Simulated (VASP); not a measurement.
# BaRhO3 (Pm-3m) in VASP: notebook

Runs on BaRhO3. Level: PBEsol. Tasks: single point.

Everything below comes from runs of VASP 6.6.1. Logs are shortened: lines on timing, memory, paths and dates and some standing lists are left out, and cuts for length are marked.

### Step 1. The crystal as given

The structure is cubic, space group Pm-3m (No. 221). The conventional cell has a = 4.201 Å, b = 4.201 Å, c = 4.201 Å, α = 90.00°, β = 90.00°, γ = 90.00°. Ba (site symmetry m-3m) is surrounded by 12 O at 2.97 Å. Rh (site symmetry m-3m) is surrounded by 6 O at 2.10 Å. O (site symmetry 4/mmm) is surrounded by 2 Rh at 2.10 Å.

The cell comes from a database or a generator and needn't be the stable form of this composition.

### Step 2. Single point, PBEsol

INCAR

```
SYSTEM = BaRhO3
PREC = Accurate
ENCUT = 520
EDIFF = 1E-7
ISMEAR = -1
SIGMA = 0.1
LREAL = .False.
LASPH = .True.
NELM = 60
ALGO = Normal
ISIF = 2
LWAVE = .False.
LCHARG = .False.
GGA = PS
NBANDS = 30
```

KPOINTS

```
regular mesh
0
Gamma
  6 6 6
  0 0 0
```

POSCAR

```
BaRhO3
1.0
    4.2008517389      0.0000000000      0.0000000000
    0.0000000000      4.2008517389      0.0000000000
    0.0000000000      0.0000000000      4.2008517389
Ba Rh O
1 1 3
Direct
    0.0000000000      0.0000000000      0.0000000000
    0.5000000000      0.5000000000      0.5000000000
    0.5000000000      0.0000000000      0.5000000000
    0.0000000000      0.5000000000      0.5000000000
    0.5000000000      0.5000000000      0.0000000000
```

Potentials or basis: VASP PAW PBE potentials, release 64 (Ba_sv, Rh_pv, O).

Run with:

```sh
$ cat potpaw_PBE.64/Ba_sv/POTCAR potpaw_PBE.64/Rh_pv/POTCAR potpaw_PBE.64/O/POTCAR > POTCAR
$ mpirun -np 1 vasp_std > vasp.out
```

OUTCAR:

```text
SYSTEM = BaRhO3
   PREC = Accurate
   ENCUT = 520
   EDIFF = 1E-7
   ISMEAR = -1
   LREAL = .False.
   LASPH = .True.
   NELM = 60
   ISIF = 2
   GGA = PS

 ion  position               nearest neighbor table
   1  0.000  0.000  0.000-   3 2.97   4 2.97   5 2.97   3 2.97   4 2.97   4 2.97   5 2.97   4 2.97
                             3 2.97   5 2.97   3 2.97   5 2.97   2 3.64   2 3.64   2 3.64   2 3.64
   2  0.500  0.500  0.500-   3 2.10   4 2.10   5 2.10   5 2.10   3 2.10   4 2.10   1 3.64   1 3.64
                             1 3.64   1 3.64   1 3.64   1 3.64   1 3.64   1 3.64
   3  0.500  0.000  0.500-   2 2.10   2 2.10   1 2.97   1 2.97   1 2.97   1 2.97
   4  0.000  0.500  0.500-   2 2.10   2 2.10   1 2.97   1 2.97   1 2.97   1 2.97
   5  0.500  0.500  0.000-   2 2.10   2 2.10   1 2.97   1 2.97   1 2.97   1 2.97

  LATTYP: Found a simple cubic cell.
 ALAT       =     4.2008517389

  Lattice vectors:

 A1 = (   4.2008517389,   0.0000000000,   0.0000000000)
 A2 = (   0.0000000000,   4.2008517389,   0.0000000000)
 A3 = (   0.0000000000,   0.0000000000,   4.2008517389)

Analysis of symmetry for initial positions (statically):
=====================================================================
 Subroutine PRICEL returns:
 Original cell was already a primitive cell.

 Routine SETGRP: Setting up the symmetry group for a
 simple cubic supercell.

 Subroutine GETGRP returns: Found 48 space group operations
 (whereof 48 operations were pure point group operations)
 out of a pool of 48 trial point group operations.

The static configuration has the point symmetry O_h .

Analysis of symmetry for dynamics (positions and initial velocities):
=====================================================================
 Subroutine PRICEL returns:
 Original cell was already a primitive cell.

 Routine SETGRP: Setting up the symmetry group for a
 simple cubic supercell.

 Subroutine GETGRP returns: Found 48 space group operations
 (whereof 48 operations were pure point group operations)
 out of a pool of 48 trial point group operations.

The dynamic configuration has the point symmetry O_h .

 Subroutine INISYM returns: Found 48 space group operations
 (whereof 48 operations are pure point group operations),
 and found     1 'primitive' translations

----------------------------------------------------------------------------------------

                                     Primitive cell

  volume of cell :      74.1331

  direct lattice vectors                    reciprocal lattice vectors
     4.200851739  0.000000000  0.000000000     0.238046963  0.000000000  0.000000000
     0.000000000  4.200851739  0.000000000     0.000000000  0.238046963  0.000000000
     0.000000000  0.000000000  4.200851739     0.000000000  0.000000000  0.238046963

  length of vectors
     4.200851739  4.200851739  4.200851739     0.238046963  0.238046963  0.238046963

  position of ions in fractional coordinates (direct lattice)
     0.000000000  0.000000000  0.000000000
     0.500000000  0.500000000  0.500000000
     0.500000000  0.000000000  0.500000000
     0.000000000  0.500000000  0.500000000
     0.500000000  0.500000000  0.000000000

  ion indices of the primitive-cell ions
   primitive index   ion index
                 1           1
                 2           2
                 3           3
                 4           4
                 5           5

----------------------------------------------------------------------------------------

 KPOINTS: regular mesh

Automatic generation of k-mesh.
 Grid dimensions read from file:
 generate k-points for:    6    6    6

 Generating k-lattice:

  Cartesian coordinates                     Fractional coordinates (reciprocal lattice)
     0.039674494  0.000000000  0.000000000     0.166666667  0.000000000  0.000000000
     0.000000000  0.039674494  0.000000000     0.000000000  0.166666667  0.000000000
     0.000000000  0.000000000  0.039674494     0.000000000  0.000000000  0.166666667

  Length of vectors
     0.039674494  0.039674494  0.039674494

  Shift w.r.t. Gamma in fractional coordinates (k-lattice)
     0.000000000  0.000000000  0.000000000

 Subroutine IBZKPT returns following result:
 ===========================================

 Found     20 irreducible k-points:

 Following reciprocal coordinates:
            Coordinates               Weight
  0.000000  0.000000  0.000000      1.000000
  0.166667  0.000000  0.000000      6.000000
  0.333333  0.000000  0.000000      6.000000
  0.500000  0.000000  0.000000      3.000000
  0.166667  0.166667  0.000000     12.000000
  0.333333  0.166667  0.000000     24.000000
[... 12 lines left out ...]
  0.500000  0.500000  0.333333      6.000000
  0.500000  0.500000  0.500000      1.000000
   k-points           NKPTS =     20   k-points in BZ     NKDIM =     20   number of bands    NBANDS=     30
   number of dos      NEDOS =    301   number of ions     NIONS =      5
   total plane-waves  NPLWV =  32768
   dimension x,y,z NGX =    32 NGY =   32 NGZ =   32
   dimension x,y,z NGXF=    64 NGYF=   64 NGZF=   64
   ions per type =               1   1   3
   NGX,Y,Z   is equivalent  to a cutoff of  12.66, 12.66, 12.66 a.u.
   NGXF,Y,Z  is equivalent  to a cutoff of  25.33, 25.33, 25.33 a.u.
 SYSTEM =  BaRhO3
   PREC   = accura    normal or accurate (medium, high low for compatibility)
   ISTART =      0    job   : 0-new  1-cont  2-samecut
   ICHARG =      2    charge: 1-file 2-atom 10-const
   ISPIN  =      1    spin polarized calculation?
   LNONCOLLINEAR =      F non collinear calculations
   LSORBIT =      F    spin-orbit coupling
   LASPH  =      T    aspherical Exc in radial PAW
   ENCUT  =  520.0 eV  38.22 Ry    6.18 a.u.   7.81  7.81  7.81*2*pi/ulx,y,z
   NELM   =     60;   NELMIN=  2; NELMDL= -5     # of ELM steps
   EDIFF  = 0.1E-06   stopping-criterion for ELM
   LREAL  =      F    real-space projection
   EDIFFG = 0.1E-05   stopping-criterion for IOM
   NSW    =      0    number of steps for IOM
   IBRION =     -1    ionic relax: 0-MD 1-quasi-New 2-CG
   NFREE  =      0    steps in history (QN), initial steepest desc. (CG)
   ISIF   =      2    stress and relaxation
   ISYM   =      2    0-nonsym 1-usesym 2-fastsym
   POTIM  = 0.5000    time-step for ionic-motion
   TEBEG  =    0.0;   TEEND  =   0.0 temperature during run
   PSTRESS=    0.0 pullay stress
   NELECT =      43.0000    total number of electrons
   NUPDOWN=      -1.0000    fix difference up-down
   EMIN   =  10.00;   EMAX   =-10.00  energy-range for DOS
   EFERMI =   0.00;   METHOD = LEGACY
   ISMEAR =    -1;   SIGMA  =   0.10  broadening in eV -4-tet -1-fermi 0-gaus
   EFERMI_NEDOS =   21; number of points for ismear=-14 and -15
   IALGO  =     38    algorithm
   IMIX   =      4    mixing-type and parameters
     AMIX     =   0.40;   BMIX     =  1.00
     AMIX_MAG =   1.60;   BMIX_MAG =  1.00
  volume/ion in A,a.u.               =      14.83       100.05
  Fermi-wavevector in a.u.,A,eV,Ry     =   1.365296  2.580036 25.361728  1.864034
  Thomas-Fermi vector in A             =   2.491537
   LORBIT       =      0    0 simple, 1 ext, 2 COOP (PROOUT), +10 PAW based schemes
   GGA     = PS    functional components
   LHFCALC =     F    Hartree Fock is set to
   AEXX    =    0.0000 exact exchange contribution
   IVDW    =     0    specifies the selected vdW correction
   LEPSILON=     F    determine dielectric tensor
   LRPA    =     F    only Hartree local field effects (RPA)
 non-spin polarized calculation
  energy-cutoff  :      520.00
  volume of cell :       74.13
 maximum number of plane-waves:      2016
 NGX is ok and might be reduce to    32
   NGX = 15   NGY = 15   NGZ = 15

 number of electron      42.9999988 magnetization

 Free energy of the ion-electron system (eV)
  ---------------------------------------------------
  ext. energy  EPLUGINS =         0.00000000
  ---------------------------------------------------
  free energy    TOTEN  =       -33.42342484 eV

  energy without entropy =      -33.21205153  energy(sigma->0) =      -33.31773818

 E-fermi :   3.4860     XC(G=0): -11.0399

 val. band max:        3.4841239537   @ k =   0.5000   0.1667   0.0000
 cond. band min:       3.5037598310   @ k =   0.5000   0.1667   0.0000
 fundamental gap:      0.0196358772
 Fermi energy:         3.4859623228

 k-point     1 :       0.0000    0.0000    0.0000
  band No.  band energies     occupation
      1     -43.6640      2.00000
      2     -43.6640      2.00000
      3     -43.6640      2.00000
      4     -22.3206      2.00000
      5     -14.0320      2.00000
      6     -13.3750      2.00000
[... 22 lines left out ...]
     29      10.5713      0.00000
     30      10.5713      0.00000

 k-point     2 :       0.1667    0.0000    0.0000
  band No.  band energies     occupation
      1     -43.6649      2.00000
      2     -43.6639      2.00000
      3     -43.6639      2.00000
      4     -22.3071      2.00000
      5     -14.0180      2.00000
      6     -13.3695      2.00000
[... 22 lines left out ...]
     29      10.7981      0.00000
     30      10.7981      0.00000

 k-point     3 :       0.3333    0.0000    0.0000
  band No.  band energies     occupation
      1     -43.6669      2.00000
      2     -43.6638      2.00000
      3     -43.6638      2.00000
      4     -22.2797      2.00000
      5     -14.0330      2.00000
      6     -13.3588      2.00000
[... 22 lines left out ...]
     29      11.2196      0.00000
     30      11.2196      0.00000

 k-point     4 :       0.5000    0.0000    0.0000
  band No.  band energies     occupation
      1     -43.6679      2.00000
      2     -43.6638      2.00000
      3     -43.6638      2.00000
      4     -22.2659      2.00000
      5     -14.0581      2.00000
      6     -13.3532      2.00000
[... 484 lines left out ...]
     29      11.8689      0.00000
     30      13.9119      0.00000

 k-point    19 :       0.5000    0.5000    0.3333
  band No.  band energies     occupation
      1     -43.6676      2.00000
      2     -43.6676      2.00000
      3     -43.6665      2.00000
      4     -22.1981      2.00000
      5     -13.3555      2.00000
      6     -13.2802      2.00000
[... 22 lines left out ...]
     29      12.2607      0.00000
     30      13.9036      0.00000

 k-point    20 :       0.5000    0.5000    0.5000
  band No.  band energies     occupation
      1     -43.6675      2.00000
      2     -43.6675      2.00000
      3     -43.6675      2.00000
      4     -22.1894      2.00000
      5     -13.2540      2.00000
      6     -13.2540      2.00000
[... 22 lines left out ...]
     29      12.1470      0.00000
     30      13.7449      0.00000

------------------------ aborting loop because EDIFF is reached ----------------------------------------

  FORCE on cell =-STRESS in cart. coord.  units (eV):
  Direction    XX          YY          ZZ          XY          YZ          ZX
  --------------------------------------------------------------------------------------
  -------------------------------------------------------------------------------------
  Total       -7.7628649     -7.7628649     -7.7628649      0.0000000      0.0000000     -0.0000000
  in kB     -167.7724125   -167.7724125   -167.7724125      0.0000000      0.0000000     -0.0000000
  external PRESSURE =    -167.7724125 kB  Pullay stress =       0.0000000 kB

 VOLUME and BASIS-vectors are now :
 -----------------------------------------------------------------------------
  energy-cutoff  :      520.00
  volume of cell :       74.13
      direct lattice vectors                 reciprocal lattice vectors
     4.200851739  0.000000000  0.000000000     0.238046963  0.000000000  0.000000000
     0.000000000  4.200851739  0.000000000     0.000000000  0.238046963  0.000000000
     0.000000000  0.000000000  4.200851739     0.000000000  0.000000000  0.238046963

 POSITION                                       TOTAL-FORCE (eV/Angst)
 -----------------------------------------------------------------------------------
      0.00000      0.00000      0.00000         0.000000      0.000000      0.000000
      2.10043      2.10043      2.10043         0.000000      0.000000      0.000000
      2.10043      0.00000      2.10043         0.000000      0.000000      0.000000
      0.00000      2.10043      2.10043         0.000000      0.000000      0.000000
      2.10043      2.10043      0.00000         0.000000      0.000000      0.000000
 -----------------------------------------------------------------------------------
    total drift:                                0.000000     -0.000000     -0.000000

  FREE ENERGIE OF THE ION-ELECTRON SYSTEM (eV)
  ---------------------------------------------------
  free  energy   TOTEN  =       -33.4234248422 eV

  energy  without entropy=      -33.2120515269  energy(sigma->0) =      -33.31773818
```

Wall time 20 s (1 thread of Intel Xeon Platinum 8488C (Sapphire Rapids), shared host); peak memory 0.2 GiB.

Results:

- Free energy: -33.4234 eV
- Pressure: -16.8 GPa
- Band gap on the k mesh: none (metal or under the smearing width)

Levels at points of the mesh, in eV from the Fermi level:
| k point | band 19 | band 20 | band 21 | band 22 | band 23 | band 24 | band 25 | band 26 |
| --- | --- | --- | --- | --- | --- | --- | --- | --- |
| (0.00, 0.00, 0.00) | -1.73 | -1.22 | -1.22 | -1.22 | -0.87 | -0.87 | 4.16 | 4.16 |
| (0.50, 0.00, 0.00) | -1.70 | -1.70 | -0.87 | 0.06 | 0.06 | 1.69 | 5.78 | 6.07 |
| (0.50, 0.50, 0.00) | -0.92 | -0.08 | -0.08 | 0.08 | 0.27 | 3.95 | 6.27 | 6.73 |
| (0.50, 0.50, 0.50) | -0.85 | 0.46 | 0.46 | 0.46 | 3.95 | 3.95 | 5.33 | 5.33 |

Caveat: so large a pressure means that the cell lies far from this level's equilibrium, or that cutoff or potentials fall short; the potentials were made for another functional, which shifts forces and pressure; an odd number of electrons without spin polarisation forces a metal; a magnetic or distorted state may lie lower. The run has no spin-orbit coupling, so splittings on Ba are missing.

### Step 3. Single point, PBEsol

This run uses another cell than the first one, of 15.38 Å³/atom, 1.037 times its volume.

INCAR, as its differences from that of step 2:

```diff
@@ -3,3 +3,3 @@
 ENCUT = 520
-EDIFF = 1E-7
+EDIFF = 1E-6
 ISMEAR = -1
```

KPOINTS

```
Automatic mesh
0
Gamma
  6 6 6
  0 0 0
```

POSCAR, as its differences from that of step 2:

```diff
@@ -2,5 +2,5 @@
 1.0
-    4.2008517389      0.0000000000      0.0000000000
-    0.0000000000      4.2008517389      0.0000000000
-    0.0000000000      0.0000000000      4.2008517389
+    4.2520866876      0.0000000000      0.0000000000
+    0.0000000000      4.2520866876      0.0000000000
+    0.0000000000      0.0000000000      4.2520866876
 Ba Rh O
```

Potentials or basis: VASP PAW PBE potentials, release 64 (Ba_sv, Rh_pv, O).

Run with:

```sh
$ cat potpaw_PBE.64/Ba_sv/POTCAR potpaw_PBE.64/Rh_pv/POTCAR potpaw_PBE.64/O/POTCAR > POTCAR
$ mpirun -np 1 vasp_std > vasp.out
```

It took 21 s on 1 thread of Intel Xeon Platinum 8488C (Sapphire Rapids), shared host; peak memory 0.2 GiB.

The run converged. Its results:

```
Free energy            : -33.1174 eV
Pressure               : -19.2 GPa
Band gap on the k mesh : none (metal or under the smearing width)
```

Levels at points of the mesh, in eV from the Fermi level:
```csv
k point,band 17,band 18,band 19,band 20,band 21,band 22,band 23,band 24,band 25,band 26
"(0.00, 0.00, 0.00)",-1.60,-1.60,-1.60,-1.15,-1.15,-1.15,-0.88,-0.88,4.19,4.19
"(0.50, 0.00, 0.00)",-2.19,-2.16,-1.59,-1.59,-0.88,0.07,0.07,1.56,5.72,5.96
"(0.50, 0.50, 0.00)",-1.67,-1.67,-0.84,-0.07,-0.07,0.08,0.20,3.76,6.16,6.63
"(0.50, 0.50, 0.50)",-0.77,-0.77,-0.77,0.43,0.43,0.43,3.76,3.76,5.27,5.27
```

Caveat: so large a pressure means that the cell lies far from this level's equilibrium, or that cutoff or potentials fall short; the potentials were made for another functional, which shifts forces and pressure; an odd number of electrons without spin polarisation forces a metal; a magnetic or distorted state may lie lower. The run has no spin-orbit coupling, so splittings on Ba are missing.
